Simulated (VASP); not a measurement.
# Y8Rh7 (a cell with a defect) in VASP: further runs

The runs below take Y8Rh7 (a cell with a defect) through single point, with PBEsol.

Program: VASP 6.6.1. These are calculated values, not measurements. Logs are shortened: lines on timing, memory, paths and dates and some standing lists are left out, and cuts for length are marked.

## (1) Starting point

The cell holds a defect, 15 atoms: a = 6.842 Å, b = 6.842 Å, c = 6.842 Å, α = 90.00°, β = 90.00°, γ = 90.00°.

## (2) Single point, PBEsol

The input, INCAR:

```
SYSTEM = Y8Rh7
ALGO     = Normal         ! electronic algorithm
EDIFF    = 1E-7           ! SCF threshold, eV
ENCUT    = 520            ! plane-wave cutoff, eV
GGA      = PS             ! functional
ISIF     = 2              ! what is computed and relaxed
ISMEAR   = -1             ! smearing method
LASPH    = .TRUE.         ! aspherical terms in the spheres
LCHARG   = .FALSE.        ! write CHGCAR
LREAL    = .FALSE.        ! projectors in reciprocal space
LWAVE    = .FALSE.        ! write WAVECAR
NBANDS   = 110            ! bands
NELM     = 100            ! most SCF steps
PREC     = Accurate       ! precision mode
SIGMA    = 0.05           ! smearing width, eV
```

The input, KPOINTS:

```
k-points
0
G
  2 2 2
  0 0 0
```

The input, POSCAR:

```
Y8Rh7
1.0
    6.8416888400      0.0000000000      0.0000000000
    0.0000000000      6.8416888400      0.0000000000
    0.0000000000      0.0000000000      6.8416888400
Y Rh
8 7
Direct
    0.2685544524      0.2313168630      0.2682046850
    0.2323530107      0.2676061485      0.7680670844
    0.2323340095      0.7314809424      0.2321013184
    0.2685183502      0.7677722742      0.7319172381
    0.7683528326      0.2676057101      0.2320858252
    0.7321886624      0.2313224172      0.7319260079
    0.7321703920      0.7677811901      0.2682473645
    0.7683753417      0.7314999435      0.7680624072
    0.0003784153     -0.0004598280      0.0000855052
    0.0003788538     -0.0004183178      0.5000529957
    0.0003440671      0.4995427416      0.0000846282
    0.0003643837      0.4994845688      0.5000300481
    0.5003587681     -0.0004884759      0.0000521801
    0.5003910701      0.4996058839      0.0000330328
    0.5003609606      0.4995456648      0.5000844207
```

Potentials or basis: VASP PAW PBE potentials, release 64 (Y_sv, Rh_pv).

Launch:

```bash
> cat potpaw_PBE.64/Y_sv/POTCAR potpaw_PBE.64/Rh_pv/POTCAR > POTCAR
> mpirun -np 1 vasp_std > vasp.out
```

OUTCAR:

```text
SYSTEM = Y8Rh7
   EDIFF = 1E-7
   ENCUT = 520
   GGA = PS
   ISIF = 2
   ISMEAR = -1
   LASPH = .TRUE.
   LREAL = .FALSE.
   NELM = 100
   PREC = Accurate

 ion  position               nearest neighbor table
   1  0.269  0.231  0.268-  13 2.90  10 2.90  15 2.90   9 3.04  12 3.04  14 3.04  11 3.18   5 3.44
                             3 3.44   2 3.44   2 3.44   3 3.44   5 3.44
   2  0.232  0.268  0.768-  11 2.75  12 2.90  14 2.90   9 2.90  15 3.04  10 3.04  13 3.04   4 3.44
                             6 3.44   1 3.44   1 3.44   4 3.44   6 3.44
   3  0.232  0.731  0.232-  11 2.75  12 2.90  14 2.90   9 2.90  15 3.04  10 3.04  13 3.04   4 3.44
                             1 3.44   7 3.44   1 3.44   7 3.44   4 3.44
   4  0.269  0.768  0.732-  13 2.90  10 2.90  15 2.90   9 3.04  14 3.04  12 3.04  11 3.18   3 3.44
                             2 3.44   8 3.44   8 3.44   2 3.44   3 3.44
   5  0.768  0.268  0.232-  11 2.75  12 2.90  14 2.90   9 2.90  15 3.04  10 3.04  13 3.04   1 3.44
                             7 3.44   6 3.44   6 3.44   7 3.44   1 3.44
   6  0.732  0.231  0.732-  13 2.90  10 2.90  15 2.90   9 3.04  14 3.04  12 3.04  11 3.18   8 3.44
                             2 3.44   5 3.44   5 3.44   2 3.44   8 3.44
   7  0.732  0.768  0.268-  13 2.90  10 2.90  15 2.90   9 3.04  14 3.04  12 3.04  11 3.18   5 3.44
                             8 3.44   3 3.44   3 3.44   5 3.44   8 3.44
   8  0.768  0.731  0.768-  11 2.75  14 2.90  12 2.90   9 2.90  15 3.04  13 3.04  10 3.04   6 3.44
                             7 3.44   4 3.44   4 3.44   6 3.44   7 3.44
   9  0.000  1.000  0.000-   3 2.90   2 2.90   8 2.90   5 2.90   1 3.04   4 3.04   6 3.04   7 3.04
[... 9 lines left out ...]
  14  0.500  0.500  0.000-   8 2.90   5 2.90   3 2.90   2 2.90   4 3.04   7 3.04   6 3.04   1 3.04

  15  0.500  0.500  0.500-   7 2.90   6 2.90   4 2.90   1 2.90   2 3.04   5 3.04   8 3.04   3 3.04

  LATTYP: Found a simple cubic cell.
 ALAT       =     6.8416888400

  Lattice vectors:

 A1 = (   6.8416888400,   0.0000000000,   0.0000000000)
 A2 = (   0.0000000000,   6.8416888400,   0.0000000000)
 A3 = (   0.0000000000,   0.0000000000,   6.8416888400)

Analysis of symmetry for initial positions (statically):
=====================================================================
 Subroutine PRICEL returns:
 Original cell was already a primitive cell.

 Routine SETGRP: Setting up the symmetry group for a
 simple cubic supercell.

 Subroutine GETGRP returns: Found  1 space group operations
 (whereof  1 operations were pure point group operations)
 out of a pool of 48 trial point group operations.

The static configuration has the point symmetry C_1 .

[... 140 lines left out ...]
     AMIX     =   0.40;   BMIX     =  1.00
     AMIX_MAG =   1.60;   BMIX_MAG =  1.00
  volume/ion in A,a.u.               =      21.35       144.08
  Fermi-wavevector in a.u.,A,eV,Ry     =   1.382815  2.613141 26.016736  1.912176
  Thomas-Fermi vector in A             =   2.507471
   LORBIT       =      0    0 simple, 1 ext, 2 COOP (PROOUT), +10 PAW based schemes
   GGA     = PS    functional components
   LHFCALC =     F    Hartree Fock is set to
   AEXX    =    0.0000 exact exchange contribution
   IVDW    =     0    specifies the selected vdW correction
   LEPSILON=     F    determine dielectric tensor
   LRPA    =     F    only Hartree local field effects (RPA)
 non-spin polarized calculation
  energy-cutoff  :      520.00
  volume of cell :      320.25
 maximum number of plane-waves:      8642
 NGX is ok and might be reduce to    54
   NGX = 25   NGY = 25   NGZ = 25

 number of electron     193.0000003 magnetization

 Free energy of the ion-electron system (eV)
  ---------------------------------------------------
  ext. energy  EPLUGINS =         0.00000000
  ---------------------------------------------------
  free energy    TOTEN  =      -120.81036194 eV

  energy without entropy =     -120.71668377  energy(sigma->0) =     -120.76352286

 E-fermi :   5.8401     XC(G=0): -11.3927

 val. band max:        5.6793421743   @ k =   0.5000   0.0000   0.5000
 cond. band min:       5.8587661426   @ k =   0.0000   0.0000   0.0000
 fundamental gap:      0.1794239682
 Fermi energy:         5.8400675949

 k-point     1 :       0.0000    0.0000    0.0000
  band No.  band energies     occupation
      1     -40.0655      2.00000
      2     -40.0655      2.00000
      3     -40.0655      2.00000
      4     -40.0534      2.00000
      5     -40.0533      2.00000
      6     -40.0530      2.00000
[... 877 lines left out ...]
    107       7.8035      0.00000
    108       7.8157      0.00000
 [bands above 108 left out]

------------------------ aborting loop because EDIFF is reached ----------------------------------------

  FORCE on cell =-STRESS in cart. coord.  units (eV):
  Direction    XX          YY          ZZ          XY          YZ          ZX
  --------------------------------------------------------------------------------------
  -------------------------------------------------------------------------------------
  Total       -5.0669565     -5.0690965     -5.0674506      0.0019511     -0.0015322      0.0002848
  in kB      -25.3494068    -25.3601129    -25.3518787      0.0097612     -0.0076652      0.0014250
  external PRESSURE =     -25.3537995 kB  Pullay stress =       0.0000000 kB

 VOLUME and BASIS-vectors are now :
 -----------------------------------------------------------------------------
  energy-cutoff  :      520.00
  volume of cell :      320.25
      direct lattice vectors                 reciprocal lattice vectors
     6.841688840  0.000000000  0.000000000     0.146162742  0.000000000  0.000000000
     0.000000000  6.841688840  0.000000000     0.000000000  0.146162742  0.000000000
     0.000000000  0.000000000  6.841688840     0.000000000  0.000000000  0.146162742

 POSITION                                       TOTAL-FORCE (eV/Angst)
 -----------------------------------------------------------------------------------
      1.83737      1.58260      1.83497        -0.001502      0.001749      0.000152
      1.58969      1.83088      5.25488        -0.002397      0.002110      0.002533
      1.58956      5.00457      1.58796        -0.002287     -0.002168     -0.003575
      1.83712      5.25286      5.00755        -0.000291     -0.001845      0.000586
      5.25683      1.83088      1.58786         0.003119      0.001912     -0.003482
      5.00941      1.58264      5.00761         0.000934      0.001893      0.000206
      5.00928      5.25292      1.83527         0.001058     -0.001931     -0.000996
      5.25699      5.00469      5.25484         0.003087     -0.002274      0.002615
      0.00259      6.83854      0.00058        -0.000307      0.000219     -0.000117
      0.00259      6.83883      3.42121        -0.000605     -0.000392      0.000264
      0.00235      3.41772      0.00058         0.000001      0.000083     -0.000037
      0.00249      3.41732      3.42105        -0.000202      0.000877      0.000802
      3.42330      6.83835      0.00036         0.000003      0.000432      0.000540
      3.42352      3.41815      0.00023        -0.000537     -0.000725      0.000595
      3.42331      3.41774      3.42142        -0.000073      0.000060     -0.000086
 -----------------------------------------------------------------------------------
    total drift:                               -0.000343      0.000429     -0.000060

  FREE ENERGIE OF THE ION-ELECTRON SYSTEM (eV)
  ---------------------------------------------------
  free  energy   TOTEN  =      -120.8103619429 eV

  energy  without entropy=     -120.7166837704  energy(sigma->0) =     -120.76352286
```

Run time: 8.6 min. Hardware: 1 thread of AMD EPYC 7R43 (Zen 3), shared host; peak memory 0.47 GiB.

What came out:

```
Free energy            : -120.8104 eV
Pressure               : -2.5 GPa
Largest force          : 0.005 eV/Å
Band gap on the k mesh : none (metal or under the smearing width)
```

Forces on the atoms (eV/Å):
```
Y   -0.002  0.002  0.000
Y   -0.002  0.002  0.003
Y   -0.002 -0.002 -0.004
Y    0.000 -0.002  0.001
Y    0.003  0.002 -0.003
Y    0.001  0.002  0.000
Y    0.001 -0.002 -0.001
Y    0.003 -0.002  0.003
Rh   0.000  0.000  0.000
Rh  -0.001  0.000  0.000
Rh   0.000  0.000  0.000
Rh   0.000  0.001  0.001
Rh   0.000  0.000  0.001
Rh  -0.001 -0.001  0.001
Rh   0.000  0.000  0.000
```

Caveat: the k mesh is coarse (spacing up to 0.46 Å⁻¹), so the values aren't converged; the PAW data sets were made with another functional, which shifts forces and pressure a little.

## (3) Single point, PBEsol

The input, INCAR:

```
SYSTEM = Y8Rh7
PREC = Accurate
ENCUT = 520
EDIFF = 1E-6
ISMEAR = -1
SIGMA = 0.05
LREAL = .False.
LASPH = .True.
NELM = 100
ALGO = Fast
ISIF = 2
LWAVE = .False.
LCHARG = .False.
GGA = PS
NBANDS = 110
```

The input, KPOINTS:

```
Automatic mesh
0
Gamma
  2 2 2
  0 0 0
```

The input, POSCAR:

```
Y8Rh7
1.0
    6.8416888400      0.0000000000      0.0000000000
    0.0000000000      6.8416888400      0.0000000000
    0.0000000000      0.0000000000      6.8416888400
Y Rh
8 7
Direct
    0.2494920538      0.2503772153      0.2610669736
    0.2513581135      0.2485037013      0.7642488751
    0.2436757998      0.7429591025      0.2432251801
    0.2483439454      0.7476456646      0.7463850110
    0.7569079976      0.2561930308      0.2432326344
    0.7522163197      0.2515283931      0.7463889574
    0.7510882357      0.7487790105      0.2611162305
    0.7491986438      0.7506718180      0.7642987166
    0.0002847250     -0.0004152483     -0.0058716497
    0.0002899869     -0.0004174408      0.5049627483
    0.0002901330      0.4995773821     -0.0116933117
    0.0002858943      0.4995841056      0.5094389823
    0.5002970875     -0.0004250413      0.0584193478
    0.5002811557      0.4995785514     -0.0058709189
    0.5002821789      0.4995784053      0.5049607021
```

Potentials or basis: VASP PAW PBE potentials, release 64 (Y_sv, Rh_pv).

Launch:

```bash
> cat potpaw_PBE.64/Y_sv/POTCAR potpaw_PBE.64/Rh_pv/POTCAR > POTCAR
> mpirun -np 1 vasp_std > vasp.out
```

It took 7.5 min on 1 thread of AMD EPYC 7R43 (Zen 3), shared host; peak memory 0.44 GiB.

It converged, with:

```yaml
Free_energy: -120.4735 eV
Pressure: -1.8 GPa
Largest_force: 1.049 eV/Å
Band_gap_on_the_k_mesh: none (metal or under the smearing width)
```

Forces in eV/Å, atoms in the order of the input:
```
Y    0.098 -0.098  0.047
Y   -0.019  0.019  0.087
Y    0.041  0.041  0.039
Y    0.006  0.006  0.117
Y   -0.041 -0.041  0.039
Y   -0.006 -0.006  0.117
Y   -0.098  0.098  0.046
Y    0.019 -0.019  0.087
Rh   0.000  0.000  0.112
Rh   0.000  0.000  0.029
Rh   0.000  0.000  0.207
Rh   0.000  0.000 -0.020
Rh   0.000  0.000 -1.049
Rh   0.000  0.000  0.112
Rh   0.000  0.000  0.029
```

Stress tensor (GPa, compression positive):
```
-1.42  0.12  0.00
 0.12 -1.42  0.00
 0.00  0.00 -2.63
```

Levels at points of the mesh, in eV from the Fermi level:
| k point | band 92 | band 93 | band 94 | band 95 | band 96 | band 97 | band 98 | band 99 | band 100 | band 101 |
| --- | --- | --- | --- | --- | --- | --- | --- | --- | --- | --- |
| (0.00, 0.00, 0.00) | -0.73 | -0.71 | -0.59 | -0.59 | -0.05 | 0.01 | 0.19 | 0.35 | 0.36 | 0.61 |
| (0.50, 0.00, 0.00) | -0.36 | -0.35 | -0.18 | -0.07 | -0.07 | 0.10 | 0.13 | 0.23 | 0.28 | 0.28 |
| (0.00, 0.00, 0.50) | -0.31 | -0.25 | -0.16 | -0.14 | -0.13 | 0.01 | 0.09 | 0.15 | 0.32 | 0.33 |
| (0.50, 0.50, 0.00) | -1.46 | -0.55 | -0.29 | -0.28 | -0.20 | -0.04 | 0.09 | 0.11 | 0.30 | 0.62 |
| (0.00, 0.50, 0.50) | -1.50 | -0.57 | -0.27 | -0.19 | -0.14 | -0.04 | -0.02 | 0.06 | 0.21 | 0.72 |
| (0.50, 0.50, 0.50) | -1.94 | -1.93 | -1.85 | -1.81 | -1.36 | 0.83 | 0.90 | 1.93 | 2.01 | 2.02 |

Caveat: the k mesh is coarse (spacing up to 0.46 Å⁻¹), so the values aren't converged; the PAW data sets were made with another functional, which shifts forces and pressure a little.

## (4) Single point, PBEsol

The input, INCAR:

```
PREC = Accurate ; ENCUT = 520
EDIFF = 1E-7 ; ISMEAR = -1
SIGMA = 0.05 ; LREAL = False
LASPH = True ; NELM = 60
ALGO = Normal ; ISIF = 2
LWAVE = False ; LCHARG = True
GGA = PS ; LELF = True
LVHAR = True ; NBANDS = 110
```

The input, KPOINTS:

```
Automatic mesh
0
Gamma
  2 2 2
```

The input, POSCAR:

```
Y8Rh7
1.0
    6.8416888400      0.0000000000      0.0000000000
    0.0000000000      6.8416888400      0.0000000000
    0.0000000000      0.0000000000      6.8416888400
Y Rh
8 7
Direct
    0.2407838238      0.2590470045      0.2598092432
    0.2522296819      0.2475917920      0.7599014105
    0.2402484297      0.7396548014      0.2462677037
    0.2485514965      0.7479485138      0.7450056732
    0.7601683037      0.2595802062      0.2462753042
    0.7518726911      0.2512825474      0.7450103504
    0.7596329096      0.7401900493      0.2598462224
    0.7481927518      0.7516398539      0.7599433592
    0.0002075511     -0.0003798770     -0.0082998513
    0.0002135438     -0.0003895237      0.5073335080
    0.0002173440      0.4996090994     -0.0223058960
    0.0002075511      0.4996245927      0.5164724796
    0.5002174288     -0.0003861620      0.1532912450
    0.5002060281      0.4996152383     -0.0082995590
    0.5002115823      0.4996123150      0.5073308771
```

Launch:

```bash
> cat potpaw_PBE.64/Y_sv/POTCAR potpaw_PBE.64/Rh_pv/POTCAR > POTCAR
> mpirun -np 1 vasp_std > vasp.out
```

Wall time 11 min (1 thread of AMD EPYC 7R43 (Zen 3), shared host); peak memory 0.46 GiB.

Results (log left out):

```
Free energy            : -119.5045 eV
Pressure               : -0.7 GPa
Largest force          : 1.599 eV/Å
Band gap on the k mesh : none (metal or under the smearing width)
```

Forces on the atoms (eV/Å):
```
Y    0.087 -0.088  0.133
Y    0.012 -0.012  0.127
Y    0.047  0.048  0.145
Y   -0.006 -0.006  0.160
Y   -0.047 -0.047  0.145
Y    0.006  0.006  0.160
Y   -0.087  0.087  0.133
Y   -0.012  0.012  0.126
Rh   0.000  0.000  0.109
Rh   0.000  0.000  0.076
Rh   0.000  0.000  0.085
Rh   0.000  0.000  0.014
Rh   0.000  0.000 -1.599
Rh   0.000  0.000  0.109
Rh   0.000  0.000  0.076
```

Stress tensor (GPa, compression positive):
```
 0.47  0.16  0.00
 0.16  0.47  0.00
 0.00  0.00 -3.18
```

Levels at points of the mesh, in eV from the Fermi level:
| k point | band 93 | band 94 | band 95 | band 96 | band 97 | band 98 | band 99 | band 100 |
| --- | --- | --- | --- | --- | --- | --- | --- | --- |
| (0.00, 0.00, 0.00) | -0.58 | -0.53 | -0.50 | -0.35 | 0.01 | 0.04 | 0.32 | 0.38 |
| (0.50, 0.00, 0.00) | -0.36 | -0.23 | -0.03 | 0.00 | 0.05 | 0.13 | 0.15 | 0.19 |
| (0.00, 0.50, 0.00) | -0.36 | -0.23 | -0.03 | 0.00 | 0.05 | 0.13 | 0.15 | 0.19 |
| (0.00, 0.00, 0.50) | -0.27 | -0.18 | -0.18 | -0.18 | -0.14 | -0.07 | 0.19 | 0.41 |
| (0.50, 0.50, 0.00) | -0.43 | -0.32 | -0.32 | -0.19 | 0.11 | 0.11 | 0.14 | 0.60 |
| (0.00, 0.50, 0.50) | -0.57 | -0.39 | -0.29 | -0.17 | -0.01 | 0.04 | 0.06 | 0.55 |
| (0.50, 0.00, 0.50) | -0.57 | -0.39 | -0.29 | -0.17 | -0.01 | 0.04 | 0.06 | 0.55 |
| (0.50, 0.50, 0.50) | -1.65 | -1.46 | -1.45 | -1.16 | 0.91 | 1.15 | 1.40 | 1.76 |

Caveat: the k mesh is coarse (spacing up to 0.46 Å⁻¹), so the values aren't converged; the PAW data sets were made with another functional, which shifts forces and pressure a little.

## (5) Single point, PBEsol

The input, INCAR:

```
SYSTEM = Y8Rh7
ALGO     = Fast           ! electronic algorithm
EDIFF    = 1E-6           ! SCF threshold, eV
ENCUT    = 520            ! plane-wave cutoff, eV
GGA      = PS             ! functional
ISIF     = 2              ! what is computed and relaxed
ISMEAR   = -1             ! smearing method
LASPH    = .TRUE.         ! aspherical terms in the spheres
LCHARG   = .FALSE.        ! write CHGCAR
LREAL    = Auto         
LWAVE    = .FALSE.        ! write WAVECAR
NBANDS   = 110            ! bands
NELM     = 100            ! most SCF steps
PREC     = Accurate       ! precision mode
SIGMA    = 0.05           ! smearing width, eV
```

The input, KPOINTS:

```
k-points
0
G
  2 2 2
  0 0 0
```

The input, POSCAR:

```
Y8Rh7
1.0
    6.8416888400      0.0000000000      0.0000000000
    0.0000000000      6.8416888400      0.0000000000
    0.0000000000      0.0000000000      6.8416888400
Y Rh
8 7
Direct
    0.2401303302      0.2596161623      0.2537902615
    0.2486789504      0.2510630109      0.7550108052
    0.2406790251      0.7403096105      0.2402601227
    0.2517724849      0.7513891848      0.7401939957
    0.7594326666      0.2590646902      0.2402630459
    0.7483520692      0.2479805849      0.7401988191
    0.7599880850      0.7397569691      0.2538114551
    0.7514469191      0.7483050048      0.7550372607
    0.0000602190     -0.0003085495     -0.0072531799
    0.0000605114     -0.0003234581      0.5083657093
    0.0000663579      0.4996783806     -0.0163791430
    0.0000543725      0.4996966509      0.5223736542
    0.5000597192     -0.0003119113      0.3473464017
    0.5000532880      0.4996851041     -0.0072518644
    0.5000639579      0.4996817423      0.5083623476
```

Launch:

```bash
> cat potpaw_PBE.64/Y_sv/POTCAR potpaw_PBE.64/Rh_pv/POTCAR > POTCAR
> mpirun -np 1 vasp_std > vasp.out
```

Wall time 8.9 min (1 thread of Intel Xeon 6975P-C (Granite Rapids), shared host); peak memory 0.47 GiB.

It converged, with:

| Item | Value |
| --- | --- |
| Free energy | -119.5146 eV |
| Pressure | -0.8 GPa |
| Largest force | 1.601 eV/Å |
| Band gap on the k mesh | none (metal or under the smearing width) |

Forces in eV/Å, atoms in the order of the input:
```
Y    0.047 -0.047 -0.146
Y   -0.006  0.006 -0.161
Y    0.089  0.088 -0.133
Y    0.014  0.014 -0.128
Y   -0.088 -0.089 -0.133
Y   -0.014 -0.014 -0.128
Y   -0.047  0.047 -0.146
Y    0.006 -0.006 -0.161
Rh   0.000  0.000 -0.074
Rh  -0.001  0.001 -0.108
Rh   0.000  0.000 -0.013
Rh   0.000  0.000 -0.087
Rh   0.000  0.000  1.601
Rh   0.000  0.000 -0.074
Rh  -0.001  0.001 -0.108
```

Stress tensor (GPa, compression positive):
```
 0.46 -0.15  0.00
-0.15  0.46  0.00
 0.00  0.00 -3.18
```

Levels at points of the mesh, in eV from the Fermi level:
```csv
k point,band 93,band 94,band 95,band 96,band 97,band 98,band 99,band 100
"(0.00, 0.00, 0.00)",-0.58,-0.54,-0.51,-0.35,0.01,0.04,0.32,0.37
"(0.50, 0.00, 0.00)",-0.36,-0.23,-0.03,0.00,0.05,0.13,0.15,0.19
"(0.00, 0.00, 0.50)",-0.27,-0.18,-0.18,-0.18,-0.14,-0.07,0.19,0.41
"(0.50, 0.50, 0.00)",-0.43,-0.32,-0.32,-0.19,0.10,0.11,0.14,0.60
"(0.00, 0.50, 0.50)",-0.57,-0.39,-0.28,-0.17,-0.01,0.04,0.05,0.54
"(0.50, 0.50, 0.50)",-1.65,-1.46,-1.46,-1.16,0.91,1.15,1.40,1.76
```

Caveat: the k mesh is coarse (spacing up to 0.46 Å⁻¹), so the values aren't converged; the PAW data sets were made with another functional, which shifts forces and pressure a little.
